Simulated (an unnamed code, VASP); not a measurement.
# Cross-check of AlCo between VASP and the unnamed code

Aim: how closely do two programs agree when they are given the same cell, functional and k mesh? The cell is taken from a series of runs on this material, whose earlier steps may have relaxed, scaled, displaced or heated it; both programs get it as it stands.

Calculated with the unnamed code; plane waves, with VASP 6.6.1 beside it; LDA.

## (1) The structure

Symmetry: R-3m, No. 166, trigonal system. The conventional cell has a = 4.029 Å, b = 4.029 Å, c = 4.795 Å, α = 90.00°, β = 90.00°, γ = 120.00°. Nearest to Al lie 8 Co at 2.40 to 2.46 Å. Nearest to Co lie 8 Al at 2.40 to 2.46 Å. Farther neighbours are not listed.

## (2) the unnamed code: zone-centre phonons, LDA

The unnamed code runs on its PAW soft_1 files.

Second derivatives magnify differences that forces hide, and they need a tight electronic threshold.

Contents of input.yaml:

```yaml
crystal:
  lattice:
    - [2.8223184729, -0.0268824045, -0.0268824045]
    - [-0.0268824045, 2.8223184729, -0.0268824045]
    - [-0.0268824045, -0.0268824045, 2.8223184729]
  atoms:
    - { symbol: Al, position: [0.0, 0.0, 0.0] }
    - { symbol: Co, position: [0.5, 0.5, 0.5] }
kpoints:
  mp_grid: { grid: [16, 16, 16] }
hamiltonian:
  xc: lda
  pseudopotentials: { kind: paw, paw: { folder: soft_1 }, xc_functional: pbe }
scf:
  occupations: { method: methfessel_paxton, width: 0.2 }
output:
  eigenvalues: true
phonons:
  method: dfpt
```

Command:

```
$ dft run input.yaml --threads 4 --pin off --max-ram 10240MiB --backend cpu --events-out ev --progress --plain --runs-dir out
```

Numbers of over 12 decimals in the logs are rounded to 6 here.

Log:

```text
Engine: dft, x86_64-unknown-linux-gnu
Pseudopotentials: kind: paw
Pseudopotential: Al, paw, valence charge 3, recommended cutoff 420 eV (normal), soft_1/Al.paw
Pseudopotential: Co, paw, valence charge 17, recommended cutoff 420 eV (normal), soft_1/Co.paw
Functional definition: SPW92
  exchange = slater_x
  correlation = pw_c
Crystal: 2 atoms, lattice volume = 22.475 Å³
Basis set: ecut = 420 eV, 455 PW (Γ), exchange–correlation on 40×40×40 points (8 copies of the dense FFT grid, shifted against one another)
Bands: 14, of which v1, the nominal top of the filled ones, is band 10 counted from 1 (9 counted from 0)
Symmetry: 12 space group operations
k-points: 1098 of 4096 (irreducible under 2 space group operations, time reversal used)
Non-local potential: Al, projectors of the file, l = 0: 2, l = 1: 2, l = 2: 1
Non-local potential: Co, projectors of the file, l = 0: 3, l = 1: 2, l = 2: 3, l = 3: 1
PAW form: soft (Blöchl's): semilocal exchange-correlation on the pseudo side does not see the compensation charge
PAW frozen core: Al, regenerated for the run's functional, and the local potential with it (the file was generated under x = pbe(κ = 0.804, μ = 0.219515), c = pbe(β = 0.066725))
PAW frozen core: Co, regenerated for the run's functional, and the local potential with it (the file was generated under x = pbe(κ = 0.804, μ = 0.219515), c = pbe(β = 0.066725))
PAW one-centre angular grid: Al, 110 points (default); XC on 64 Gauss nodes
PAW one-centre angular grid: Co, 590 points (default); XC on 64 Gauss nodes
Initial density: superposition of atomic densities (chi_scale 0.1, normalization cell, long waves kept (reshape's long-wave potential 0.00 eV rms))
Initial wavefunctions: pseudopotential atomic-orbital guess
Functional: x = slater, c = lda
SCF iter   1: F=—  HF=-5577.240495 eV  |F-HF|=—  |Δ(HF+E_count)|=         —  Δρ=7.53e-2  dr2=1.13e0  ethr=3.10e-3  ⟨swp⟩=4.0  Hψ=69894  notcnv=0
preconditioner: auto → none  [metal: Δε(μ)=0.005 eV  Ē_g=8.708 eV  σ=0.200 eV  W_gap=0.02  n_scr=6 (ndim 8)  ℏωp=27.1 eV  f_vac=0.000  D(μ)=0.94/eV (n_scr^D=6)  sad-step TF]
SCF iter   2: F=—  HF=-5577.202742 eV  |F-HF|=—  |Δ(HF+E_count)|=   3.78e-2  S|Δr|=    0.00e0  Δρ=8.15e-2  dr2=1.33e0  ethr=3.10e-3  ⟨swp⟩=1.0  Hψ=24156  notcnv=0
SCF iter   3: F=—  HF=-5576.985229 eV  |F-HF|=—  |Δ(HF+E_count)|=   2.18e-1  S|Δr|=    0.00e0  Δρ=1.32e-2  dr2=3.48e-2  ethr=3.10e-3  ⟨swp⟩=2.7  Hψ=24612  notcnv=0
SCF iter   4: F=—  HF=-5576.976662 eV  |F-HF|=—  |Δ(HF+E_count)|=   8.57e-3  S|Δr|=    0.00e0  Δρ=9.01e-4  dr2=5.91e-5  ethr=1.74e-4  ⟨swp⟩=1.1  Hψ=23709  notcnv=0  defer=16
SCF iter   5: F=—  HF=-5576.976682 eV  |F-HF|=—  |Δ(HF+E_count)|=   1.97e-5  S|Δr|=    0.00e0  Δρ=2.68e-4  dr2=8.36e-6  ethr=2.96e-7  ⟨swp⟩=2.5  Hψ=26960  notcnv=0  defer=16
SCF iter   6: F=—  HF=-5576.976673 eV  |F-HF|=—  |Δ(HF+E_count)|=   8.52e-6  S|Δr|=    0.00e0  Δρ=5.40e-5  dr2=3.02e-7  ethr=4.18e-8  ⟨swp⟩=2.4  Hψ=20720  notcnv=0  defer=16
SCF iter   7: F=—  HF=-5576.976673 eV  |F-HF|=—  |Δ(HF+E_count)|=   3.22e-7  S|Δr|=    0.00e0  Δρ=6.25e-6  dr2=2.61e-9  ethr=1.51e-9  ⟨swp⟩=2.3  Hψ=21519  notcnv=0  defer=16
SCF iter   8: F=—  HF=-5576.976673 eV  |F-HF|=—  |Δ(HF+E_count)|=  3.46e-10  S|Δr|=    0.00e0  Δρ=7.09e-7  dr2=7.24e-11  ethr=1.31e-11  ⟨swp⟩=2.5  Hψ=26674  notcnv=0  defer=16
SCF iter   9: F=-5576.976673 eV  HF=-5576.976673 eV  |F-HF|=2.73e-12  |Δ(HF+E_count)|=  8.19e-12  S|Δr|=    0.00e0  Δρ=5.49e-8  dr2=2.99e-13  ethr=1.00e-12  ⟨swp⟩=5.1  Hψ=63286  notcnv=0
SCF 1 converged in 9 iterations: F = -5576.976673 eV  dr2 = 2.99e-13
  greatest PAW one-centre occupation: 1.001 electrons in one spin orbital (limit 2), on the Co atom at site 1 (counted from 0), in its partial waves of l = 1
DFPT response loops at Γ: preconditioner auto → Kerker (q_TF=auto, 2.676 Å⁻¹) (partly filled bands, converged f_vac=0.000); β = 1.00, the filter's whole step (`scf.mixing.beta` (0.50) is not read by the response loops under this deck's `scf.mixing.preconditioner`; to damp them name `kerker` or `kerker_dos`, under which they read `scf.mixing.beta`, and type it under 1.00, their step now; both keys bind the ground state too); Broyden in place of MSR1
SCF converged after 9 iterations
Stability not checked: this state was not tested for a lower state beside it, because cold or Methfessel-Paxton smearing, or corrected tetrahedra, fill the levels in a way that the test cannot read (fill_not_monotonic; see scf.lower_state_search)
Free energy (F): -5576.976673 eV
Harris-Foulkes:  -5576.976673 eV  (|F-HF|=2.73e-12)
Internal energy: -5576.978430 eV  (E = F + TS)
E sigma→0 (E₀):  -5576.977112 eV
Entropy (-TS):   0.001757 eV (0.879 meV/atom)
Fermi energy:    14.652186 eV
--- Per-component energies (eV) ---
  E_band       = -277.951574
  E_kinetic    = 323.569378
  E_local      = -3461.527436  (includes V_loc(G=0)·N_el)
  E_nonlocal   = 453.413202
  E_hartree    = 1563.557701
  E_xc         = -131.892236
  E_vxc        = -151.566334  (∫ρ·V_xc dr)
  E_paw        = -1958.773998  (= ΣΔE_a)
  E_vpaw       = -568.955742  (= ΣTr[D̂ρ^β])
  E_aug_tail   = -0.000038  (compensation charges beyond the density's cutoff)
  E_ewald      = -2365.798971
  E_core_change = 0.473968  (= ΣΔE_core)
  E_smearing   = 0.001757  (= −TS)
  E_closure    = -0.000000  (closes the sum)
  Σ components = -5576.976673   (vs F -5576.976673, Δ=0.00e0)
--- Band table (eV; the first three rows and the last of 1098) ---
  k-point 0: bands = [... 6 lower, 11.5128, 13.7428, 13.8327, 13.8327, 20.6117, 20.7801, 20.7801, 23.5548]
  k-point 1: bands = [... 6 lower, 11.5341, 13.7111, 13.7911, 13.8258, 19.9733, 20.7814, 20.8842, 23.5423]
  k-point 2: bands = [... 6 lower, 11.5954, 13.6031, 13.6769, 13.8283, 18.6416, 21.0868, 21.1861, 23.5058]
  k-point 1097: bands = [... 6 lower, 10.6497, 14.4051, 14.4051, 16.8943, 16.8943, 17.2577, 19.0031, 20.1088]
--- Phonons (Γ-DFPT): 2 representative perturbations + reference, on 1098 of 4096 k-points (Σ response iterations 6) ---
  k mesh reduced under 2 symmetry operations, with k and −k counted as one. Each operation leaves every solved perturbation unchanged. A smaller set is not used because it would not reduce the number of displacements times k-points to solve
  ASR residual: 1.155e-5 → 0.000e0 eV/Å²; symmetrization residual: 2.168e-6 eV/Å²
  ASR residual per site (eV/Å²): 1.16e-5 4.87e-6
  Γ frequencies (cm⁻¹): 0.00 0.00 0.00 312.17 312.17 356.02
  non-analytic LO–TO correction: not included (Born effective charges unavailable; polar crystals: no LO–TO splitting at Γ)
```

It took 61 s on 4 threads of AMD EPYC (Zen 3), shared host; peak memory 1.3 GiB.

In the SCF lines HF is the Harris–Foulkes energy and dr2 the Hartree energy of the density residual, in eV; the loop may stop once dr2 is under the threshold and the program's other checks hold. Hψ counts applications of the Hamiltonian.

## (3) VASP: zone-centre phonons, LDA

The same cell, functional (in two slightly different forms), mesh and smearing now go to VASP, with its own data sets.

Lines of VASP's logs that name or quote its potential files are left out.

Contents of INCAR:

```
SYSTEM = AlCo
PREC = Accurate
ENCUT = 600
EDIFF = 1E-08
NELM = 120
ISMEAR = 1
SIGMA = 0.2
LREAL = .FALSE.
ALGO = Normal
GGA = CA
NBANDS = 12
LASPH = .TRUE.
LORBIT = 11
LWAVE = .FALSE.
LCHARG = .FALSE.
ISIF = 2
IBRION = 8
GGA_COMPAT = .FALSE.
KPAR = 2
```

Contents of POSCAR:

```
AlCo
1.0
    2.8223184729     -0.0268824045     -0.0268824045
   -0.0268824045      2.8223184729     -0.0268824045
   -0.0268824045     -0.0268824045      2.8223184729
Al Co
1 1
Direct
    0.0000000000      0.0000000000      0.0000000000
    0.5000000000      0.5000000000      0.5000000000
```

Contents of KPOINTS:

```
Automatic mesh
0
Gamma
16 16 16
0 0 0
```

The projector-augmented-wave data sets are Al and Co (LDA family, release 64).

Command:

```
$ mpirun -np 2 vasp_std
```

Log:

```text
[banner, memory and clock lines left out]
running    2 mpi-ranks, on    1 nodes
 distrk:  each k-point on    1 cores,    2 groups
 distr:  one band on    1 cores,    1 groups

 POSCAR found type information on POSCAR AlCo
 POSCAR found :  2 types and       2 ions
 LDA part: xc-table for (Slater(with rela. corr.)+CA(PZ))
 , standard interpolation
 POSCAR, INCAR and KPOINTS ok, starting setup
 FFT: planning ... GRIDC
 FFT: planning ... GRID_SOFT
 FFT: planning ... GRID
 WAVECAR not read
 entering main loop
       N       E                     dE             d eps       ncg     rms          rms(c)
DAV:   1     0.385187378857E+02    0.38519E+02   -0.59016E+03 10136   0.120E+03
DAV:   2    -0.135637101453E+02   -0.52082E+02   -0.48022E+02 10264   0.192E+02
DAV:   3    -0.153057057114E+02   -0.17420E+01   -0.17250E+01 11912   0.414E+01
DAV:   4    -0.153314284750E+02   -0.25723E-01   -0.25714E-01 11268   0.448E+00
DAV:   5    -0.153322165169E+02   -0.78804E-03   -0.78802E-03 12152   0.872E-01    0.125E+01
DAV:   6    -0.178116104632E+02   -0.24794E+01   -0.58209E+01 11168   0.106E+02    0.171E+01
DAV:   7    -0.137390042504E+02    0.40726E+01   -0.27626E+01 11260   0.680E+01    0.196E+00
DAV:   8    -0.137000383735E+02    0.38966E-01   -0.19509E-01 10896   0.359E+00    0.114E+00
DAV:   9    -0.136859323498E+02    0.14106E-01   -0.20151E-02 13752   0.178E+00    0.312E-01
DAV:  10    -0.136853793593E+02    0.55299E-03   -0.45183E-04 11432   0.173E-01    0.134E-01
DAV:  11    -0.136853656354E+02    0.13724E-04   -0.12983E-05 12184   0.323E-02    0.860E-03
DAV:  12    -0.136853644487E+02    0.11867E-05   -0.84083E-07 12004   0.684E-03    0.583E-03
DAV:  13    -0.136853643911E+02    0.57617E-07   -0.15661E-07 12208   0.312E-03    0.128E-03
DAV:  14    -0.136853643899E+02    0.11971E-08   -0.44386E-09  6744   0.835E-04
   1 F= -.13685364E+02 E0= -.13685931E+02  d E =0.170051E-02
 Linear response reoptimize wavefunctions to high precision
DAV:   1    -0.136853643897E+02    0.17064E-09   -0.10566E-09  7520   0.283E-04
DAV:   2    -0.136853643897E+02    0.23874E-11   -0.12215E-10  5720   0.141E-04
 Linear response DOF=           2
 Linear response progress:
  Degree of freedom:   1/  2
       N       E                     dE             d eps       ncg     rms          rms(c)
RMM:   1    -0.598565144127E-02   -0.59857E-02    0.15763E-03 58811   0.639E-01
RMM:   2    -0.567706988929E-02    0.30858E-03   -0.56323E-05 38426   0.228E-01    0.610E-02
RMM:   3    -0.565603835773E-02    0.21032E-04   -0.11811E-04 42646   0.854E-02    0.296E-02
RMM:   4    -0.572535917099E-02   -0.69321E-04   -0.46500E-05 42451   0.506E-02    0.584E-03
RMM:   5    -0.572960078796E-02   -0.42416E-05   -0.35082E-06 44043   0.129E-02    0.209E-03
RMM:   6    -0.572994804517E-02   -0.34726E-06   -0.16206E-07 40479   0.436E-03    0.137E-03
RMM:   7    -0.573002271337E-02   -0.74668E-07   -0.41875E-08 39506   0.246E-03    0.600E-04
RMM:   8    -0.573011422820E-02   -0.91515E-07   -0.10623E-08 47349   0.713E-04    0.272E-04
RMM:   9    -0.573024591553E-02   -0.13169E-06   -0.92110E-10 48611   0.188E-04    0.500E-05
RMM:  10    -0.573025074955E-02   -0.48340E-08   -0.11204E-10 48087   0.458E-05    0.160E-05
 first order change of Fermi-energy  -0.11710E-03
 force on displaced ion       1 direction 1 :  -7.392  -0.672  -0.672
 Linear response progress:
  Degree of freedom:   2/  2
       N       E                     dE             d eps       ncg     rms          rms(c)
RMM:   1    -0.169484154664E+00   -0.16948E+00   -0.10571E-01 39439   0.261E+00
RMM:   2    -0.169200954699E+00    0.28320E-03   -0.27997E-03 39580   0.557E-01    0.161E-01
RMM:   3    -0.169149381974E+00    0.51573E-04   -0.20002E-04 41740   0.116E-01    0.962E-02
RMM:   4    -0.169494150077E+00   -0.34477E-03   -0.18534E-04 44422   0.101E-01    0.699E-03
RMM:   5    -0.169471234910E+00    0.22915E-04   -0.53196E-06 45868   0.230E-02    0.476E-03
RMM:   6    -0.169462671948E+00    0.85630E-05   -0.39365E-07 41065   0.742E-03    0.359E-03
RMM:   7    -0.169442940925E+00    0.19731E-04   -0.95075E-08 39750   0.412E-03    0.278E-04
RMM:   8    -0.169440287745E+00    0.26532E-05   -0.24028E-08 48214   0.113E-03    0.849E-05
RMM:   9    -0.169439924797E+00    0.36295E-06   -0.67231E-09 47996   0.313E-04    0.267E-05
RMM:  10    -0.169440010197E+00   -0.85400E-07   -0.55708E-09 49947   0.989E-05    0.162E-05
RMM:  11    -0.169439997910E+00    0.12287E-07   -0.54950E-09 48293   0.511E-05    0.194E-06
RMM:  12    -0.169439992759E+00    0.51510E-08   -0.54758E-09 50669   0.330E-05    0.772E-07
 first order change of Fermi-energy  -0.10750E-02
 force on displaced ion       2 direction 1 :  -7.387  -0.675  -0.675
 Linear response finished
```

OUTCAR, selected parts (step 3):

```text
ion  position               nearest neighbor table
   1  0.000  0.000  0.000-   2 2.40   2 2.40   2 2.46   2 2.46   2 2.46   2 2.46   2 2.46   2 2.46

  LATTYP: Found a trigonal (rhomboedric) cell.
 ALAT       =     2.8225745145
 COS(alpha) =    -0.0189557093

 Subroutine GETGRP returns: Found 12 space group operations
 (whereof 12 operations were pure point group operations)

The static configuration has the point symmetry D_3d.

 Found    417 irreducible k-points:

   k-points           NKPTS =    417   k-points in BZ     NKDIM =    417   number of bands    NBANDS=     12

   dimension x,y,z NGX =    24 NGY =   24 NGZ =   24
   dimension x,y,z NGXF=    48 NGYF=   48 NGZF=   48

   ENCUT  =  600.0 eV  44.10 Ry    6.64 a.u.   5.64  5.64  5.64*2*pi/ulx,y,z

   NELECT =      12.0000    total number of electrons

 k-points in reciprocal lattice and weights: Automatic mesh
   0.00000000  0.00000000  0.00000000       0.000
   0.06250000  0.00000000  0.00000000       0.001
   0.12500000  0.00000000  0.00000000       0.001
   0.18750000  0.00000000  0.00000000       0.001
   0.25000000  0.00000000  0.00000000       0.001
   0.31250000  0.00000000  0.00000000       0.001
   0.37500000  0.00000000  0.00000000       0.001
   0.43750000 -0.00000000  0.00000000       0.001
   0.50000000  0.00000000  0.00000000       0.001
[...]
-0.43750000  0.50000000  0.43750000       0.001
   0.50000000  0.50000000  0.50000000       0.000

 average (electrostatic) potential at core
       1 -67.1076       2 -77.3393

  Total       -0.7707068     -0.7707068     -0.7707068      0.4068547      0.4068547      0.4068547
  in kB      -54.9415253    -54.9415253    -54.9415253     29.0035270     29.0035270     29.0035270
  external PRESSURE =     -54.9415253 kB  Pullay stress =       0.0000000 kB

  energy-cutoff  :      600.00
  volume of cell :       22.47
      direct lattice vectors                 reciprocal lattice vectors
     2.822318473 -0.026882404 -0.026882404     0.354383546  0.003407941  0.003407941
    -0.026882404  2.822318473 -0.026882404     0.003407941  0.354383546  0.003407941
    -0.026882404 -0.026882404  2.822318473     0.003407941  0.003407941  0.354383546

 POSITION                                       TOTAL-FORCE (eV/Angst)
 -----------------------------------------------------------------------------------
      0.00000      0.00000      0.00000         0.000000      0.000000      0.000000
      1.38428      1.38428      1.38428        -0.000000     -0.000000      0.000000
 -----------------------------------------------------------------------------------
    total drift:                                0.000000     -0.000000     -0.000000

 Eigenvectors and eigenvalues of the dynamical matrix
 ----------------------------------------------------

   1 f  =   10.741012 THz    67.487769 2PiTHz  358.281598 cm-1    44.421237 meV
             X         Y         Z           dx          dy          dz
      0.000000  0.000000  0.000000     0.478161    0.478161    0.478161
      1.384277  1.384277  1.384277    -0.323566   -0.323566   -0.323566

   2 f  =    9.418244 THz    59.176574 2PiTHz  314.158812 cm-1    38.950711 meV
             X         Y         Z           dx          dy          dz
      0.000000  0.000000  0.000000    -0.366056   -0.309532    0.675588
      1.384277  1.384277  1.384277     0.247527    0.209305   -0.456832

   3 f  =    9.418244 THz    59.176574 2PiTHz  314.158812 cm-1    38.950711 meV
             X         Y         Z           dx          dy          dz
      0.000000  0.000000  0.000000    -0.568759    0.601394   -0.032634
      1.384277  1.384277  1.384277     0.384594   -0.406662    0.022067

   4 f/i=    0.000449 THz     0.002822 2PiTHz    0.014979 cm-1     0.001857 meV
             X         Y         Z           dx          dy          dz
      0.000000  0.000000  0.000000    -0.323566   -0.323566   -0.323566
      1.384277  1.384277  1.384277    -0.478161   -0.478161   -0.478161

   5 f/i=    0.002771 THz     0.017410 2PiTHz    0.092425 cm-1     0.011459 meV
             X         Y         Z           dx          dy          dz
      0.000000  0.000000  0.000000     0.241605    0.215511   -0.457116
      1.384277  1.384277  1.384277     0.357299    0.318710   -0.676009

   6 f/i=    0.002771 THz     0.017410 2PiTHz    0.092425 cm-1     0.011459 meV
             X         Y         Z           dx          dy          dz
      0.000000  0.000000  0.000000    -0.388342    0.403407   -0.015065
      1.384277  1.384277  1.384277    -0.574301    0.596580   -0.022279

 ELASTIC MODULI CONTR FROM IONIC RELAXATION (kBar)
 Direction    XX          YY          ZZ          XY          YZ          ZX
 --------------------------------------------------------------------------------
 XX           0.0000      0.0000      0.0000      0.0000      0.0000      0.0000
 YY           0.0000      0.0000      0.0000      0.0000      0.0000      0.0000
 ZZ           0.0000      0.0000      0.0000      0.0000      0.0000      0.0000
 XY           0.0000      0.0000      0.0000      0.0000      0.0000      0.0000
 YZ           0.0000      0.0000      0.0000      0.0000      0.0000      0.0000
 ZX           0.0000      0.0000      0.0000      0.0000      0.0000      0.0000
 --------------------------------------------------------------------------------
```

This run has no spin polarisation, so a moment on Co, if there is one, isn't seen.

## (4) Comparison

Known differences besides the potentials themselves: the two LDA forms differ slightly; the data sets hold 20 valence electrons in the unnamed code (on its PAW soft_1 files) and 12 in VASP; the cutoff is 420 eV in the unnamed code and 600 eV in VASP; VASP's log shows a relativistic correction to its local exchange, the unnamed code's none. Total energies have different zeros and are not compared.

Compared:

| quantity | unnamed code | VASP | difference |
| --- | --- | --- | --- |
| optical mode 1 to 2 (cm⁻¹) | 312.2 | 314.2 | -0.63 % |
| optical mode 3 (cm⁻¹) | 356.0 | 358.3 | -0.63 % |

Modes are paired by rising frequency, not by their patterns, so a pair may set unlike modes beside each other; they are those without the splitting of longitudinal modes.

## (5) What came out

| Item | Value |
| --- | --- |
| r.m.s. difference of the optical zone-centre modes, each program's sorted by frequency (zone-centre phonons, LDA) | 2.1 cm⁻¹ |
| difference in optical mode 1 to 2 (zone-centre phonons, LDA) | -0.6 % |

What this shows: The r.m.s. difference of the optical zone-centre modes, each program's sorted by frequency is 2.1 cm⁻¹ (zone-centre phonons, LDA). The data sets hold unlike numbers of valence electrons (20 in the unnamed code and 12 in VASP), so part of the differences may come from the potentials. Among the rows given in per cent, the largest difference of the zone-centre phonons, LDA pair is in optical mode 1 to 2, -0.6 %. How closely two codes agree says nothing of how well the functional describes the real material.

[Lines on the potential files, build, host, timing and source positions are cut from VASP's logs without a mark.]

[Logs are printed without paths, hosts, clocks, repeated set-up lines and the standing remarks that a program may print on its own settings, such as how far it seeks lower states.]

[Hosts, paths, dates, database ids (printed as entryN), source tags and the programs' standing remarks are cut or masked in the printed files.]

[VASP runs that did not converge can be left out without a line of their own.]
